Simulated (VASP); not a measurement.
# TaTi3 (Fm-3m) in VASP: single point with r2SCAN

Aim: the single point of TaTi3 with r2SCAN.

Everything below comes from runs of VASP 6.6.1. Logs are shortened: lines on timing, memory, paths and dates and some standing lists are left out, and cuts for length are marked.

**1. The cell of the first run**

Symmetry: Fm-3m, No. 225, cubic system. Conventional cell: a = 6.533 Å, b = 6.533 Å, c = 6.533 Å, α = 90.00°, β = 90.00°, γ = 90.00°. Within 3.7 Å of Ta (site symmetry m-3m) lie 14 Ti at 2.83 to 3.27 Å. Ti (site symmetry -43m) has 4 Ta at 2.83 Å and 10 Ti at 2.83 to 3.27 Å within 3.7 Å. Ti (site symmetry m-3m) has 8 Ti at 2.83 Å and 6 Ta at 3.27 Å within 3.7 Å.

**2. Single point, r2SCAN**

The input, POSCAR:

```
TaTi3
1.0
    0.0000000000      3.2665272512      3.2665272512
    3.2665272512      0.0000000000      3.2665272512
    3.2665272512      3.2665272512      0.0000000000
Ta Ti
1 3
Direct
    0.0000000000      0.0000000000      0.0000000000
    0.2500000000      0.2500000000      0.2500000000
    0.7500000000      0.7500000000      0.7500000000
    0.5000000000      0.5000000000      0.5000000000
```

The input, INCAR.step1:

```
  ALGO = Normal
  EDIFF = 1E-4
  ENCUT = 520
  GGA = PE
  ISMEAR = 0
  LASPH = T
  LCHARG = F
  LREAL = F
  LWAVE = T
  NBANDS = 32
  NELM = 60
  PREC = Accurate
  SIGMA = 0.05
```

The input, INCAR.step2:

```
  ALGO = Normal
  EDIFF = 1E-6
  ENCUT = 520
  ISIF = 2
  ISMEAR = 0
  ISTART = 1
  LASPH = T
  LCHARG = F
  LMIXTAU = T
  LREAL = F
  LWAVE = F
  METAGGA = R2SCAN
  NBANDS = 32
  NELM = 60
  PREC = Accurate
  SIGMA = 0.05
```

The input, KPOINTS:

```
k-points
0
Gamma
  10 10 10
```

Potentials or basis: VASP PAW PBE potentials, release 64 (Ta_pv, Ti_sv).

The run is started by

```
$ cat potpaw_PBE.64/Ta_pv/POTCAR potpaw_PBE.64/Ti_sv/POTCAR > POTCAR
$ cp INCAR.step1 INCAR
$ mpirun -np 1 vasp_std > vasp.out
$ cp INCAR.step2 INCAR
$ mpirun -np 1 vasp_std > vasp.out
```

OUTCAR:

```text
EDIFF = 1E-6
   ENCUT = 520
   ISIF = 2
   ISMEAR = 0
   ISTART = 1
   LASPH = T
   LREAL = F
   METAGGA = R2SCAN
   NELM = 60
   PREC = Accurate

 ion  position               nearest neighbor table
   1  0.000  0.000  0.000-   2 2.83   3 2.83   3 2.83   3 2.83   3 2.83   2 2.83   2 2.83   2 2.83

   2  0.250  0.250  0.250-   1 2.83   4 2.83   1 2.83   1 2.83   1 2.83   4 2.83   4 2.83   4 2.83

   3  0.750  0.750  0.750-   1 2.83   4 2.83   4 2.83   4 2.83   4 2.83   1 2.83   1 2.83   1 2.83

   4  0.500  0.500  0.500-   2 2.83   3 2.83   2 2.83   2 2.83   2 2.83   3 2.83   3 2.83   3 2.83

  LATTYP: Found a face centered cubic cell.
 ALAT       =     6.5330545024

  Lattice vectors:

 A1 = (   0.0000000000,   3.2665272512,   3.2665272512)
 A2 = (   3.2665272512,   0.0000000000,   3.2665272512)
 A3 = (   3.2665272512,   3.2665272512,   0.0000000000)

Analysis of symmetry for initial positions (statically):
=====================================================================
 Subroutine PRICEL returns:
 Original cell was already a primitive cell.

 Routine SETGRP: Setting up the symmetry group for a
 face centered cubic supercell.

 Subroutine GETGRP returns: Found 48 space group operations
 (whereof 48 operations were pure point group operations)
 out of a pool of 48 trial point group operations.

The static configuration has the point symmetry O_h .

Analysis of symmetry for dynamics (positions and initial velocities):
=====================================================================
 Subroutine PRICEL returns:
 Original cell was already a primitive cell.

 Routine SETGRP: Setting up the symmetry group for a
 face centered cubic supercell.

 Subroutine GETGRP returns: Found 48 space group operations
 (whereof 48 operations were pure point group operations)
 out of a pool of 48 trial point group operations.

The dynamic configuration has the point symmetry O_h .

 Subroutine INISYM returns: Found 48 space group operations
 (whereof 48 operations are pure point group operations),
 and found     1 'primitive' translations

----------------------------------------------------------------------------------------

                                     Primitive cell

  volume of cell :      69.7090

  direct lattice vectors                    reciprocal lattice vectors
     0.000000000  3.266527251  3.266527251    -0.153067757  0.153067757  0.153067757
     3.266527251  0.000000000  3.266527251     0.153067757 -0.153067757  0.153067757
     3.266527251  3.266527251  0.000000000     0.153067757  0.153067757 -0.153067757

  length of vectors
     4.619567141  4.619567141  4.619567141     0.265121132  0.265121132  0.265121132

  position of ions in fractional coordinates (direct lattice)
     0.000000000  0.000000000  0.000000000
     0.250000000  0.250000000  0.250000000
     0.750000000  0.750000000  0.750000000
     0.500000000  0.500000000  0.500000000

  ion indices of the primitive-cell ions
   primitive index   ion index
                 1           1
                 2           2
                 3           3
                 4           4

----------------------------------------------------------------------------------------

 KPOINTS: k-points

Automatic generation of k-mesh.
 Grid dimensions read from file:
 generate k-points for:   10   10   10

 Generating k-lattice:

  Cartesian coordinates                     Fractional coordinates (reciprocal lattice)
    -0.015306776  0.015306776  0.015306776     0.100000000  0.000000000  0.000000000
     0.015306776 -0.015306776  0.015306776     0.000000000  0.100000000  0.000000000
     0.015306776  0.015306776 -0.015306776     0.000000000  0.000000000  0.100000000

  Length of vectors
     0.026512113  0.026512113  0.026512113

  Shift w.r.t. Gamma in fractional coordinates (k-lattice)
     0.000000000  0.000000000  0.000000000

 Subroutine IBZKPT returns following result:
 ===========================================

 Found     47 irreducible k-points:

 Following reciprocal coordinates:
            Coordinates               Weight
  0.000000  0.000000  0.000000      1.000000
  0.100000  0.000000  0.000000      8.000000
  0.200000  0.000000  0.000000      8.000000
  0.300000  0.000000  0.000000      8.000000
  0.400000  0.000000  0.000000      8.000000
  0.500000  0.000000  0.000000      4.000000
[... 16 lines left out ...]
  0.300000  0.300000  0.000000      6.000000
  0.400000  0.300000  0.000000     24.000000
 [... further k-points ...]
   k-points           NKPTS =     47   k-points in BZ     NKDIM =     47   number of bands    NBANDS=     32
   number of dos      NEDOS =    301   number of ions     NIONS =      4
   total plane-waves  NPLWV =  46656
   dimension x,y,z NGX =    36 NGY =   36 NGZ =   36
   dimension x,y,z NGXF=    72 NGYF=   72 NGZF=   72
   ions per type =               1   3
   NGX,Y,Z   is equivalent  to a cutoff of  12.96, 12.96, 12.96 a.u.
   NGXF,Y,Z  is equivalent  to a cutoff of  25.91, 25.91, 25.91 a.u.
 SYSTEM =  unknown system
   PREC   = accura    normal or accurate (medium, high low for compatibility)
   ISTART =      1    job   : 0-new  1-cont  2-samecut
   ICHARG =      0    charge: 1-file 2-atom 10-const
   ISPIN  =      1    spin polarized calculation?
   LNONCOLLINEAR =      F non collinear calculations
   LSORBIT =      F    spin-orbit coupling
   LASPH  =      T    aspherical Exc in radial PAW
   ENCUT  =  520.0 eV  38.22 Ry    6.18 a.u.   8.59  8.59  8.59*2*pi/ulx,y,z
   NELM   =     60;   NELMIN=  2; NELMDL=  0     # of ELM steps
   EDIFF  = 0.1E-05   stopping-criterion for ELM
   LREAL  =      F    real-space projection
   EDIFFG = 0.1E-04   stopping-criterion for IOM
   NSW    =      0    number of steps for IOM
   IBRION =     -1    ionic relax: 0-MD 1-quasi-New 2-CG
   NFREE  =      0    steps in history (QN), initial steepest desc. (CG)
   ISIF   =      2    stress and relaxation
   ISYM   =      2    0-nonsym 1-usesym 2-fastsym
   POTIM  = 0.5000    time-step for ionic-motion
   TEBEG  =    0.0;   TEEND  =   0.0 temperature during run
   PSTRESS=    0.0 pullay stress
   NELECT =      47.0000    total number of electrons
   NUPDOWN=      -1.0000    fix difference up-down
   EMIN   =  10.00;   EMAX   =-10.00  energy-range for DOS
   EFERMI =   0.00;   METHOD = LEGACY
   ISMEAR =     0;   SIGMA  =   0.05  broadening in eV -4-tet -1-fermi 0-gaus
   EFERMI_NEDOS =   21; number of points for ismear=-14 and -15
   IALGO  =     38    algorithm
   IMIX   =      4    mixing-type and parameters
     AMIX     =   0.40;   BMIX     =  1.00
     AMIX_MAG =   1.60;   BMIX_MAG =  1.00
  volume/ion in A,a.u.               =      17.43       117.60
  Fermi-wavevector in a.u.,A,eV,Ry     =   1.435526  2.712751 28.038014  2.060736
  Thomas-Fermi vector in A             =   2.554815
   LORBIT       =      0    0 simple, 1 ext, 2 COOP (PROOUT), +10 PAW based schemes
   METAGGA = R2SCAN    functional components
   LHFCALC =     F    Hartree Fock is set to
   AEXX    =    0.0000 exact exchange contribution
   IVDW    =     0    specifies the selected vdW correction
   LEPSILON=     F    determine dielectric tensor
   LRPA    =     F    only Hartree local field effects (RPA)
 non-spin polarized calculation
 Gauss-broadening in eV      SIGMA  =   0.05
  energy-cutoff  :      520.00
  volume of cell :       69.71
 maximum number of plane-waves:      1901
 NGX is ok and might be reduce to    36
   NGX = 17   NGY = 17   NGZ = 17

 number of electron      46.9999990 magnetization

 Free energy of the ion-electron system (eV)
  ---------------------------------------------------
  ext. energy  EPLUGINS =         0.00000000
  ---------------------------------------------------
  free energy    TOTEN  =       -86.96315091 eV

  energy without entropy =      -86.95134995  energy(sigma->0) =      -86.95725043

 E-fermi :   7.4703     XC(G=0): -12.7954

 val. band max:        7.4689450213   @ k =  -0.2000   0.3000   0.1000
 cond. band min:       7.4896742802   @ k =  -0.4000   0.3000   0.0000
 fundamental gap:      0.0207292589
 Fermi energy:         7.4702537639

 k-point     1 :       0.0000    0.0000    0.0000
  band No.  band energies     occupation
      1     -51.5206      2.00000
      2     -51.1815      2.00000
      3     -51.1697      2.00000
      4     -27.4173      2.00000
      5     -27.4173      2.00000
      6     -27.4173      2.00000
[... 24 lines left out ...]
     31      10.9360      0.00000
     32      11.9138      0.00000

 k-point     2 :       0.1000    0.0000    0.0000
  band No.  band energies     occupation
      1     -51.5192      2.00000
      2     -51.1822      2.00000
      3     -51.1705      2.00000
      4     -27.4200      2.00000
      5     -27.4200      2.00000
      6     -27.4197      2.00000
[... 24 lines left out ...]
     31      10.9187      0.00000
     32      11.5226      0.00000

 k-point     3 :       0.2000    0.0000    0.0000
  band No.  band energies     occupation
      1     -51.5155      2.00000
      2     -51.1838      2.00000
      3     -51.1728      2.00000
      4     -27.4269      2.00000
      5     -27.4269      2.00000
      6     -27.4251      2.00000
[... 24 lines left out ...]
     31      10.8630      0.00000
     32      10.8630      0.00000

 k-point     4 :       0.3000    0.0000    0.0000
  band No.  band energies     occupation
      1     -51.5109      2.00000
      2     -51.1854      2.00000
      3     -51.1761      2.00000
      4     -27.4352      2.00000
      5     -27.4352      2.00000
      6     -27.4271      2.00000
[... 654 lines left out ...]
     31      10.3504      0.00000
     32      10.5988      0.00000

 k-point    23 :       0.3000    0.3000    0.0000
  band No.  band energies     occupation
      1     -51.5076      2.00000
      2     -51.1881      2.00000
      3     -51.1768      2.00000
      4     -27.4769      2.00000
      5     -27.4769      2.00000
      6     -27.3913      2.00000
[... 24 lines left out ...]
     31      10.5232      0.00000
     32      10.6417      0.00000

 k-point    24 :       0.4000    0.3000    0.0000
  band No.  band energies     occupation
      1     -51.5046      2.00000
      2     -51.1893      2.00000
      3     -51.1788      2.00000
      4     -27.4878      2.00000
      5     -27.4849      2.00000
      6     -27.3932      2.00000
[... 24 lines left out ...]
     31      10.4389      0.00000
     32      10.5708      0.00000

 [... further k-points ...]

------------------------ aborting loop because EDIFF is reached ----------------------------------------

  FORCE on cell =-STRESS in cart. coord.  units (eV):
  Direction    XX          YY          ZZ          XY          YZ          ZX
  --------------------------------------------------------------------------------------
  -------------------------------------------------------------------------------------
  Total       -0.2805949     -0.2805949     -0.2805949      0.0000000      0.0000000      0.0000000
  in kB       -6.4491347     -6.4491347     -6.4491347      0.0000000      0.0000000      0.0000000
  external PRESSURE =      -6.4491347 kB  Pullay stress =       0.0000000 kB

 VOLUME and BASIS-vectors are now :
 -----------------------------------------------------------------------------
  energy-cutoff  :      520.00
  volume of cell :       69.71
      direct lattice vectors                 reciprocal lattice vectors
     0.000000000  3.266527251  3.266527251    -0.153067757  0.153067757  0.153067757
     3.266527251  0.000000000  3.266527251     0.153067757 -0.153067757  0.153067757
     3.266527251  3.266527251  0.000000000     0.153067757  0.153067757 -0.153067757

 POSITION                                       TOTAL-FORCE (eV/Angst)
 -----------------------------------------------------------------------------------
      0.00000      0.00000      0.00000        -0.000000     -0.000000     -0.000000
      1.63326      1.63326      1.63326        -0.000000     -0.000000     -0.000000
      4.89979      4.89979      4.89979         0.000000      0.000000      0.000000
      3.26653      3.26653      3.26653        -0.000000     -0.000000     -0.000000
 -----------------------------------------------------------------------------------
    total drift:                                0.000000      0.000000      0.000000

  FREE ENERGIE OF THE ION-ELECTRON SYSTEM (eV)
  ---------------------------------------------------
  free  energy   TOTEN  =       -86.9631509094 eV

  energy  without entropy=      -86.9513499466  energy(sigma->0) =      -86.95725043
```

It took 7.1 min on 1 thread of Intel Xeon Platinum 8488C (Sapphire Rapids), shared host; peak memory 0.27 GiB.

What came out:

```
Free energy            : -86.9632 eV
Pressure               : -0.6 GPa
Band gap on the k mesh : zero (an odd number of electrons rules out a gap without spin polarisation)
```

Caveat: the PAW data sets were made with another functional, which shifts forces and pressure a little; spin-orbit coupling is left out, which moves the levels of the heavy elements.

The gap in the log of VASP goes by the Fermi energy; the results here count the filled bands.